# Bi₂Se₃: where 2.35 Å of c comes from

Relaxed with PBE on a coarse mesh and a low cutoff, the cell of bismuth selenide is 1.2 % too wide in the plane and 8.2 % too tall along c. The atoms inside each layer have hardly moved apart; the layers have moved away from each other.

**The measurement.** The reference is "Crystal Growth and Magneto-transport of Bi2Se3 Single crystals" (2017, arXiv:1701.06280). A crystal grown by self-flux was crushed, and both lattice constants come from one Rietveld refinement of its powder pattern, on hexagonal axes.

| quantity, as the paper describes it | measured | unit | conditions | method | source |
| --- | --- | --- | --- | --- | --- |
| a, hexagonal setting | 4.14 ± 0.02 | Å | 300 K | powder XRD, Rietveld refinement | this paper |
| c, hexagonal setting | 28.7010 ± 0.0007 | Å | 300 K | powder XRD, Rietveld refinement | this paper |

The 300 K stands for room temperature. The two uncertainties are an odd pair: a is printed to about 0.5 %, c to about 0.002 %. The paper does not say what they cover; the second is most likely the statistical error of the fit alone. The deposited cell used to start the calculations has c = 28.64 Å, which is 0.06 Å shorter, so 0.0007 Å is no guide to how well c is known from one determination to another.

Two captions in the paper, for transport data, name Bi₂Te₃. The diffraction caption names Bi₂Se₃, and the cell agrees with it: from memory, the telluride has a near 4.4 Å. The space group is printed as R3m, but the accompanying D5 label and the known structure point to R-3m, which the calculation uses.

**The plan.** Lattice constants need only ground-state energies and stresses, so density-functional relaxations suit them. PBE usually lengthens bonds by about 1 % and binds van der Waals layers too weakly. PBEsol, at similar expected cost per step, was made to correct the lattice constants of solids. LDA should err towards short. PBE+D3(BJ) adds the missing dispersion attraction for almost nothing.

**The run.** The PBE relaxation was done with VASP on the five-atom rhombohedral cell. This is its second stage, restarted from an earlier relaxation so that the plane-wave basis matches the new cell.

Input file:

```
=== INCAR ===
SYSTEM = Bi2Se3
PREC = Accurate ; ENCUT = 300
EDIFF = 1E-7 ; ISMEAR = 0
SIGMA = 0.03 ; LREAL = .FALSE.
LASPH = .TRUE. ; NELM = 80
ALGO = Normal ; ISIF = 3
LWAVE = .FALSE. ; LCHARG = .FALSE.
GGA = PE ; IBRION = 2
NSW = 90 ; EDIFFG = -0.005
=== KPOINTS ===
Automatic mesh
0
G
  4 4 4
  0 0 0
=== POSCAR ===
Bi2Se3
1.0
    2.0940826871      1.2090192031     10.3482625863
   -2.0940826871      1.2090192031     10.3482625863
    0.0000000000     -2.4180384062     10.3482625863
  Bi              Se
     2     3
Direct
     0.3958009533800714    0.3958009533800714    0.3958009533800712
     0.6041990466199285    0.6041990466199285    0.6041990466199291
     0.0000000000000000    0.0000000000000000    0.0000000000000000
     0.2205586311117027    0.2205586311117027    0.2205586311117017
     0.7794413688882970    0.7794413688882970    0.7794413688882982
=== PAW datasets ===
Bi Se (PBE set)
[the cell comes from an earlier relaxation]
```

Command:

```
mpirun -np 1 vasp_std > vasp.out
```

Printed output ([...] marks what is left out):

```
--- OSZICAR ---
   1 F= -.20245044E+02 E0= -.20245044E+02  d E =-.202450E+02
   2 F= -.20245057E+02 E0= -.20245057E+02  d E =-.124915E-04
   3 F= -.20245057E+02 E0= -.20245057E+02  d E =-.130918E-04
   4 F= -.20245064E+02 E0= -.20245064E+02  d E =-.675501E-05
--- OUTCAR ---
 Subroutine INISYM returns: Found 12 space group operations
 Found     13 irreducible k-points:
   k-points           NKPTS =     13   k-points in BZ     NKDIM =     13   number of bands    NBANDS=     18
[...]
  in kB       -0.0034468     -0.0034468      0.0490693     -0.0000000      0.0000000      0.0000000
  external PRESSURE =       0.0140586 kB  Pullay stress =       0.0000000 kB
[...]
 VOLUME and BASIS-vectors are now :
  energy-cutoff  :      300.00
  volume of cell :      157.33
      direct lattice vectors                 reciprocal lattice vectors
     2.094703919  1.209377872 10.350755680     0.238697219  0.137811904  0.032203768
    -2.094703919  1.209377872 10.350755680    -0.238697219  0.137811904  0.032203768
     0.000000000 -2.418755743 10.350755680     0.000000000 -0.275623807  0.032203768
[...]
 POSITION                                       TOTAL-FORCE (eV/Angst)
      0.00000      0.00000     12.29104        -0.000000     -0.000000     -0.001328
      0.00000     -0.00000     18.76123        -0.000000      0.000000      0.001328
      0.00000      0.00000     31.05227         0.000000     -0.000000      0.000000
      0.00000      0.00000      6.84951        -0.000000      0.000000      0.004280
      0.00000      0.00000     24.20276        -0.000000      0.000000     -0.004280
[...]
  FREE ENERGIE OF THE ION-ELECTRON SYSTEM (eV)
  free  energy   TOTEN  =       -20.2450639971 eV
  energy  without entropy=      -20.2450639971  energy(sigma->0) =      -20.24506400
[...]
 reached required accuracy - stopping structural energy minimisation
[...]
```

It took 2.2 min of wall time (2.1 min of CPU time) on 1 MPI rank of AMD EPYC 9R45 96, shared host; peak memory 0.48 GiB.

`ISIF = 3` frees the atoms, the cell shape and the volume; `GGA = PE` selects PBE. There is no dispersion term and no spin-orbit coupling. The 12 symmetry operations found are as many as R-3m requires. The constant c is three times the third component of a lattice vector, 3 × 10.3508 Å, and a is twice 2.0947 Å.

The run reports that it reached the required accuracy, and the largest force, 0.0043 eV/Å, is below the threshold of 0.005. The small mean pressure hides a stress of 0.049 kB along c, whose sign says that the cell would still grow slightly. Tighter convergence would therefore not bring c back.

The PBEsol cell was found in the same two stages, with finer settings: 600 eV and an 8×8×8 mesh instead of 300 eV and 4×4×4, and the Bi_d dataset instead of Bi. It took about two hours of CPU time on one rank of an Intel Xeon Platinum 8559C.

| quantity | unit | measured | PBE, coarse k mesh, 300 eV: value, miss | PBEsol: value, miss |
| --- | --- | --- | --- | --- |
| lattice constant a | Å | 4.14 ± 0.02 | 4.189, +0.049 (+1.2 %) | 4.132, −0.008 (−0.2 %) |
| lattice constant c | Å | 28.7010 ± 0.0007 | 31.052, +2.351 (+8.2 %) | 28.570, −0.131 (−0.5 %) |

**Where the length sits.** In the PBE output the outer selenium planes lie at 6.850 and 24.203 Å. Their separation less one layer repeat (10.351 Å) gives a layer 7.00 Å thick, which leaves a gap of about 3.3 Å to the next layer. PBEsol has a repeat of 9.523 Å and a gap of 2.558 Å, hence a layer that is also about 7.0 Å thick. Of the 0.83 Å by which the two repeats differ, roughly 0.8 Å is gap.

**Could the settings do it?** A low cutoff in a cell relaxation normally makes the cell too small, which is the wrong sign. The coarse mesh and the frozen bismuth d shell might shift bond lengths by tenths of a per cent and the soft gap between layers by somewhat more, and smearing left no partial occupations, since the free energy equals the energy without entropy. A separate PBE relaxation at the PBEsol settings (600 eV, 8×8×8 mesh, Bi_d) timed out, but its volume had already grown from 141.89 to 153.93 Å³; the coarse run ended at 157.33 Å³. The swelling is thus not peculiar to the coarse run, although its exact size at converged settings remains unknown.

**Could the missing physics do it?** Heat and zero-point motion lengthen the real crystal, so removing them from the measurement would widen the PBE miss. Spin-orbit coupling is strong in bismuth and may alter the soft gap somewhat, but PBEsol omits it too and misses c by only 0.5 %. Defects are no better a candidate: elemental analysis found only Bi and Se, close to 2:3, and small departures from that ratio would not change c by 8 %. The likeliest cause left is PBE's weak binding between layers, the expected failure of this functional. That is an argument by elimination: no finished run with a dispersion term tests it.

**How good is PBEsol?** Its a is 0.008 Å short, well inside the printed 0.02 Å, so that row cannot test it further. The PBE excess in a is about two and a half times that uncertainty and has the usual sign.

For c, PBEsol is 0.131 Å short. Thermal and zero-point lengthening across such layers is, as a rough estimate not computed here, 0.3 to 0.6 %, or about 0.1 to 0.2 Å. That has the right sign and size to matter, but it does not show that the miss is closed, since the omitted spin-orbit coupling may also shift c. Against the deposited cell the shortfall would be only 0.07 Å. An error of the functional of a few tenths of a per cent, in either direction, could hide in this margin.

The good c does not show that PBEsol describes van der Waals forces. It has no long-range dispersion either; its stronger attraction at short range presumably stands in for it. LDA seems to go further the same way: its relaxation timed out while the volume had fallen from 141.89 to 137.46 Å³, which is a direction and not a result.

**Still open.** The AM05, RPBE and PBE+D3(BJ) relaxations were planned but did not finish in time. The last is the one to complete first, alongside plain PBE, both at the PBEsol settings: if dispersion is what PBE lacks, the gap should close by most of 0.8 Å while the layer keeps its thickness.

Results with r2SCAN are not shown here.
